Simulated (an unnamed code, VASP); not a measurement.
**Cross-check of AlCo between VASP and the unnamed code**

Aim: how closely do two programs agree when they are given the same cell, functional and k mesh? The cell is taken from a series of runs on this material, whose earlier steps may have relaxed, scaled, displaced or heated it; both programs get it as it stands.

Program: the unnamed code. Level of theory: plane waves, with VASP 6.6.1 beside it; LDA. Results are calculated unless marked as measured.

## Step 1: Starting point

It takes space group P4/mmm (No. 123, tetragonal). The conventional cell has a = 2.877 Å, b = 2.877 Å, c = 2.735 Å, α = 90.00°, β = 90.00°, γ = 90.00°. Nearest to Al lie 8 Co at 2.45 Å and 2 Al at 2.74 Å. Nearest to Co lie 8 Al at 2.45 Å and 2 Co at 2.74 Å. Farther neighbours are not listed.

## Step 2: VASP: zone-centre phonons, LDA

Second derivatives magnify differences that forces hide, and they need a tight electronic threshold.

Lines of VASP's logs that name or quote its potential files are left out.

The input, INCAR:

```
SYSTEM = AlCo
PREC = Accurate
ENCUT = 600
EDIFF = 1E-08
NELM = 120
ISMEAR = 1
SIGMA = 0.2
LREAL = .FALSE.
ALGO = Normal
GGA = PW92
NBANDS = 12
LASPH = .TRUE.
LORBIT = 11
LWAVE = .FALSE.
LCHARG = .FALSE.
ISIF = 2
IBRION = 8
GGA_COMPAT = .FALSE.
KPAR = 2
```

The input, POSCAR:

```
AlCo
1.0
    2.8771342193      0.0000000000      0.0000000000
    0.0000000000      2.8771342193      0.0000000000
    0.0000000000      0.0000000000      2.7350171331
Al Co
1 1
Direct
    0.0000000000      0.0000000000      0.0000000000
    0.5000000000      0.5000000000      0.5000000000
```

The input, KPOINTS:

```
Automatic mesh
0
Gamma
16 16 16
0 0 0
```

Potentials, in the order of the species: Al and Co (LDA family, release 64).

Started as:

```
$ mpirun -np 2 vasp_std
```

Numbers of over 12 decimals in the logs are rounded to 6 here.

The log of the run:

```text
[banner, memory and clock lines left out]
running    2 mpi-ranks, on    1 nodes
 distrk:  each k-point on    1 cores,    2 groups
 distr:  one band on    1 cores,    1 groups

 POSCAR found type information on POSCAR AlCo
 POSCAR found :  2 types and       2 ions
|                                                                             |
|               ----> ADVICE to this user running VASP <----                  |
|                                                                             |
|     You enforced a specific xc type in the INCAR file but a different       |
|     [... a line on the potential file left out ...]
|     I HOPE YOU KNOW WHAT YOU ARE DOING!                                     |
|                                                                             |

 LDA part: xc-table for (Slater(with rela. corr.)+PW92), standard interpolation
 POSCAR, INCAR and KPOINTS ok, starting setup
 FFT: planning ... GRIDC
 FFT: planning ... GRID_SOFT
 FFT: planning ... GRID
 WAVECAR not read
 entering main loop
       N       E                     dE             d eps       ncg     rms          rms(c)
DAV:   1     0.389373263760E+02    0.38937E+02   -0.59280E+03  9848   0.121E+03
DAV:   2    -0.134583238590E+02   -0.52396E+02   -0.48125E+02  9936   0.191E+02
DAV:   3    -0.152551585516E+02   -0.17968E+01   -0.17785E+01 11704   0.421E+01
DAV:   4    -0.152816233817E+02   -0.26465E-01   -0.26453E-01 11012   0.456E+00
DAV:   5    -0.152824180581E+02   -0.79468E-03   -0.79465E-03 11804   0.876E-01    0.124E+01
DAV:   6    -0.177881040124E+02   -0.25057E+01   -0.57973E+01 10864   0.105E+02    0.171E+01
DAV:   7    -0.137098362799E+02    0.40783E+01   -0.27387E+01 10960   0.677E+01    0.191E+00
DAV:   8    -0.136731337793E+02    0.36703E-01   -0.19306E-01 10556   0.355E+00    0.111E+00
DAV:   9    -0.136592350565E+02    0.13899E-01   -0.20039E-02 13244   0.177E+00    0.305E-01
DAV:  10    -0.136586914888E+02    0.54357E-03   -0.45806E-04 11140   0.174E-01    0.130E-01
DAV:  11    -0.136586775005E+02    0.13988E-04   -0.16022E-05 11856   0.360E-02    0.873E-03
DAV:  12    -0.136586763326E+02    0.11679E-05   -0.12576E-06 11296   0.802E-03    0.529E-03
DAV:  13    -0.136586762575E+02    0.75045E-07   -0.21143E-07 12208   0.321E-03    0.142E-03
DAV:  14    -0.136586762561E+02    0.14293E-08   -0.65696E-09  6792   0.857E-04
   1 F= -.13658676E+02 E0= -.13658254E+02  d E =-.126529E-02
 Linear response reoptimize wavefunctions to high precision
DAV:   1    -0.136586762559E+02    0.23101E-09   -0.16338E-09  7420   0.341E-04
DAV:   2    -0.136586762559E+02   -0.17280E-10   -0.14825E-10  5584   0.149E-04
 Linear response DOF=           4
 Linear response progress:
  Degree of freedom:   1/  4
       N       E                     dE             d eps       ncg     rms          rms(c)
RMM:   1    -0.630361069401E-02   -0.63036E-02    0.29105E-03 38679   0.665E-01
RMM:   2    -0.597077851664E-02    0.33283E-03   -0.33766E-05 25331   0.253E-01    0.640E-02
RMM:   3    -0.594729494329E-02    0.23484E-04   -0.15566E-04 28242   0.965E-02    0.304E-02
RMM:   4    -0.601963833669E-02   -0.72343E-04   -0.50822E-05 28182   0.530E-02    0.629E-03
RMM:   5    -0.602422350419E-02   -0.45852E-05   -0.33755E-06 29002   0.132E-02    0.250E-03
RMM:   6    -0.602481764042E-02   -0.59414E-06   -0.20449E-07 26360   0.488E-03    0.156E-03
RMM:   7    -0.602486836448E-02   -0.50724E-07   -0.39037E-08 25705   0.284E-03    0.549E-04
RMM:   8    -0.602483084791E-02    0.37517E-07   -0.12547E-08 31001   0.778E-04    0.302E-04
RMM:   9    -0.602504580720E-02   -0.21496E-06   -0.12516E-09 31215   0.198E-04    0.213E-05
RMM:  10    -0.602502680593E-02    0.19001E-07   -0.20379E-10 31515   0.543E-05    0.194E-05
RMM:  11    -0.602503559902E-02   -0.87931E-08   -0.17202E-10 31144   0.190E-05    0.417E-06
 first order change of Fermi-energy   0.97271E-04
 force on displaced ion       1 direction 1 :  -7.080   0.000   0.000
 Linear response progress:
  Degree of freedom:   2/  4
       N       E                     dE             d eps       ncg     rms          rms(c)
RMM:   1    -0.532922491991E-02   -0.53292E-02   -0.14932E-04 21110   0.576E-01
RMM:   2    -0.508624967202E-02    0.24298E-03   -0.94041E-05 14346   0.199E-01    0.544E-02
RMM:   3    -0.507821682193E-02    0.80329E-05   -0.83025E-05 15636   0.718E-02    0.278E-02
RMM:   4    -0.514207718757E-02   -0.63860E-04   -0.37039E-05 15643   0.447E-02    0.535E-03
RMM:   5    -0.514537598036E-02   -0.32988E-05   -0.24644E-06 16102   0.111E-02    0.212E-03
RMM:   6    -0.514622732290E-02   -0.85134E-06   -0.98279E-08 15685   0.282E-03    0.796E-04
RMM:   7    -0.514629408808E-02   -0.66765E-07   -0.16357E-08 14701   0.150E-03    0.482E-04
RMM:   8    -0.514641616110E-02   -0.12207E-06   -0.36360E-09 17311   0.455E-04    0.252E-04
RMM:   9    -0.514656621515E-02   -0.15005E-06   -0.43432E-10 17254   0.133E-04    0.172E-05
RMM:  10    -0.514655736548E-02    0.88497E-08    0.26803E-11 17015   0.419E-05    0.137E-05
 first order change of Fermi-energy   0.20898E-04
 force on displaced ion       1 direction 3 :   0.000  -0.000  -7.099
 Linear response progress:
  Degree of freedom:   3/  4
       N       E                     dE             d eps       ncg     rms          rms(c)
RMM:   1    -0.170120296072E+00   -0.17012E+00   -0.10708E-01 26177   0.260E+00
RMM:   2    -0.169655305929E+00    0.46499E-03   -0.27869E-03 26113   0.555E-01    0.158E-01
RMM:   3    -0.169640006274E+00    0.15300E-04   -0.20498E-04 27640   0.115E-01    0.936E-02
RMM:   5    -0.169984778708E+00    0.16189E-04   -0.56446E-06 30006   0.225E-02    0.469E-03
RMM:   6    -0.169978016975E+00    0.67617E-05   -0.44497E-07 26718   0.802E-03    0.339E-03
RMM:   7    -0.169959431437E+00    0.18586E-04   -0.99500E-08 28044   0.384E-03    0.371E-04
RMM:   8    -0.169956605098E+00    0.28263E-05   -0.14280E-08 31428   0.963E-04    0.106E-04
RMM:   9    -0.169956239981E+00    0.36512E-06   -0.19991E-09 31077   0.281E-04    0.282E-05
RMM:  10    -0.169956205246E+00    0.34735E-07   -0.72701E-10 32699   0.906E-05    0.125E-05
RMM:  11    -0.169956183222E+00    0.22024E-07   -0.69166E-10 30214   0.381E-05    0.129E-06
RMM:  12    -0.169956171765E+00    0.11457E-07   -0.75284E-10 32956   0.219E-05    0.765E-07
RMM:  13    -0.169956176364E+00   -0.45994E-08   -0.73319E-10 26878   0.176E-05    0.180E-07
 first order change of Fermi-energy   0.13775E-02
 force on displaced ion       2 direction 1 :  -7.087   0.000   0.000
 Linear response progress:
  Degree of freedom:   4/  4
       N       E                     dE             d eps       ncg     rms          rms(c)
RMM:   1    -0.168387083680E+00   -0.16839E+00   -0.10404E-01 14584   0.261E+00
RMM:   2    -0.168388417307E+00   -0.13336E-05   -0.28636E-03 14531   0.544E-01    0.162E-01
RMM:   3    -0.168272253914E+00    0.11616E-03   -0.19103E-04 15303   0.117E-01    0.972E-02
RMM:   4    -0.168563695211E+00   -0.29144E-03   -0.22837E-04 16082   0.113E-01    0.790E-03
RMM:   5    -0.168546917919E+00    0.16777E-04   -0.64420E-06 16525   0.265E-02    0.614E-03
RMM:   6    -0.168537082114E+00    0.98358E-05   -0.34847E-07 14897   0.677E-03    0.476E-03
RMM:   7    -0.168504646254E+00    0.32436E-04   -0.24542E-07 15089   0.541E-03    0.503E-04
RMM:   8    -0.168504223187E+00    0.42307E-06   -0.33953E-08 17145   0.140E-03    0.329E-04
RMM:   9    -0.168506429481E+00   -0.22063E-05   -0.10898E-08 16439   0.748E-04    0.909E-05
RMM:  10    -0.168505677593E+00    0.75189E-06   -0.43533E-09 17441   0.247E-04    0.210E-05
RMM:  11    -0.168505733529E+00   -0.55936E-07   -0.34518E-09 17780   0.657E-05    0.535E-06
RMM:  12    -0.168505773412E+00   -0.39883E-07   -0.34465E-09 17785   0.350E-05    0.157E-06
RMM:  13    -0.168505767508E+00    0.59038E-08   -0.34553E-09 16967   0.242E-05    0.742E-07
 first order change of Fermi-energy   0.24114E-02
 force on displaced ion       2 direction 3 :  -0.000   0.000  -7.104
 Linear response finished
```

From OUTCAR (step 2):

```text
ion  position               nearest neighbor table
   1  0.000  0.000  0.000-   2 2.45   2 2.45   2 2.45   2 2.45   2 2.45   2 2.45   2 2.45   2 2.45

  LATTYP: Found a simple tetragonal cell.
 ALAT       =     2.8771342193
 C/A-ratio  =     0.9506046380

 Subroutine GETGRP returns: Found 16 space group operations
 (whereof 16 operations were pure point group operations)

The static configuration has the point symmetry D_4h.

 Found    405 irreducible k-points:

   k-points           NKPTS =    405   k-points in BZ     NKDIM =    405   number of bands    NBANDS=     12

   dimension x,y,z NGX =    24 NGY =   24 NGZ =   24
   dimension x,y,z NGXF=    48 NGYF=   48 NGZF=   48

   ENCUT  =  600.0 eV  44.10 Ry    6.64 a.u.   5.75  5.75  5.46*2*pi/ulx,y,z

   NELECT =      12.0000    total number of electrons

 k-points in reciprocal lattice and weights: Automatic mesh
   0.00000000  0.00000000  0.00000000       0.000
   0.06250000  0.00000000  0.00000000       0.001
   0.12500000  0.00000000  0.00000000       0.001
   0.18750000  0.00000000  0.00000000       0.001
   0.25000000  0.00000000  0.00000000       0.001
   0.31250000  0.00000000  0.00000000       0.001
   0.37500000  0.00000000  0.00000000       0.001
   0.43750000  0.00000000  0.00000000       0.001
   0.50000000  0.00000000  0.00000000       0.000
[...]
0.50000000  0.43750000  0.50000000       0.001
   0.50000000  0.50000000  0.50000000       0.000

 average (electrostatic) potential at core
       1 -67.2382       2 -77.4198

  Total       -1.4366554     -1.4366554      0.0200219      0.0000000     -0.0000000      0.0000000
  in kB     -101.6676744   -101.6676744      1.4168878      0.0000000     -0.0000000      0.0000000
  external PRESSURE =     -67.3061537 kB  Pullay stress =       0.0000000 kB

  energy-cutoff  :      600.00
  volume of cell :       22.64
      direct lattice vectors                 reciprocal lattice vectors
     2.877134219  0.000000000  0.000000000     0.347568074  0.000000000  0.000000000
     0.000000000  2.877134219  0.000000000     0.000000000  0.347568074  0.000000000
     0.000000000  0.000000000  2.735017133     0.000000000  0.000000000  0.365628423

 POSITION                                       TOTAL-FORCE (eV/Angst)
 -----------------------------------------------------------------------------------
      0.00000      0.00000      0.00000         0.000000      0.000000      0.000000
      1.43857      1.43857      1.36751         0.000000      0.000000      0.000000
 -----------------------------------------------------------------------------------
    total drift:                                0.000000     -0.000000     -0.000000

 Eigenvectors and eigenvalues of the dynamical matrix
 ----------------------------------------------------

   1 f  =    9.683044 THz    60.840361 2PiTHz  322.991590 cm-1    40.045835 meV
             X         Y         Z           dx          dy          dz
      0.000000  0.000000  0.000000     0.000000    0.000000    0.828130
      1.438567  1.438567  1.367509     0.000000   -0.000000   -0.560536

   2 f  =    9.670679 THz    60.762670 2PiTHz  322.579137 cm-1    39.994698 meV
             X         Y         Z           dx          dy          dz
      0.000000  0.000000  0.000000    -0.000000   -0.828105    0.000000
      1.438567  1.438567  1.367509     0.000000    0.560572   -0.000000

   3 f  =    9.670679 THz    60.762670 2PiTHz  322.579137 cm-1    39.994698 meV
             X         Y         Z           dx          dy          dz
      0.000000  0.000000  0.000000     0.828105   -0.000000    0.000000
      1.438567  1.438567  1.367509    -0.560572    0.000000   -0.000000

   4 f/i=    0.001609 THz     0.010110 2PiTHz    0.053674 cm-1     0.006655 meV
             X         Y         Z           dx          dy          dz
      0.000000  0.000000  0.000000     0.000000   -0.000000    0.560536
      1.438567  1.438567  1.367509     0.000000   -0.000000    0.828130

   5 f/i=    0.002029 THz     0.012750 2PiTHz    0.067686 cm-1     0.008392 meV
             X         Y         Z           dx          dy          dz
      0.000000  0.000000  0.000000    -0.077739    0.555156    0.000000
      1.438567  1.438567  1.367509    -0.114840    0.820104    0.000000

   6 f/i=    0.002029 THz     0.012750 2PiTHz    0.067686 cm-1     0.008392 meV
             X         Y         Z           dx          dy          dz
      0.000000  0.000000  0.000000     0.555156    0.077739    0.000000
      1.438567  1.438567  1.367509     0.820104    0.114840    0.000000

 ELASTIC MODULI CONTR FROM IONIC RELAXATION (kBar)
 Direction    XX          YY          ZZ          XY          YZ          ZX
 --------------------------------------------------------------------------------
 XX           0.0000      0.0000      0.0000      0.0000      0.0000      0.0000
 YY           0.0000      0.0000      0.0000      0.0000      0.0000      0.0000
 ZZ           0.0000      0.0000      0.0000      0.0000      0.0000      0.0000
 XY           0.0000      0.0000      0.0000      0.0000      0.0000      0.0000
 YZ           0.0000      0.0000      0.0000      0.0000      0.0000      0.0000
 ZX           0.0000      0.0000      0.0000      0.0000      0.0000      0.0000
 --------------------------------------------------------------------------------
```

This run has no spin polarisation, so a moment on Co, if there is one, isn't seen.

(Continued in part 2 of 2.)

[Lines on the potential files, build, host, timing and source positions are cut from VASP's logs without a mark.]

[Logs are printed without paths, hosts, clocks, repeated set-up lines and the standing remarks that a program may print on its own settings, such as how far it seeks lower states.]

[Hosts, paths, dates, database ids (printed as entryN), source tags and the programs' standing remarks are cut or masked in the printed files.]

[VASP runs that did not converge can be left out without a line of their own.]
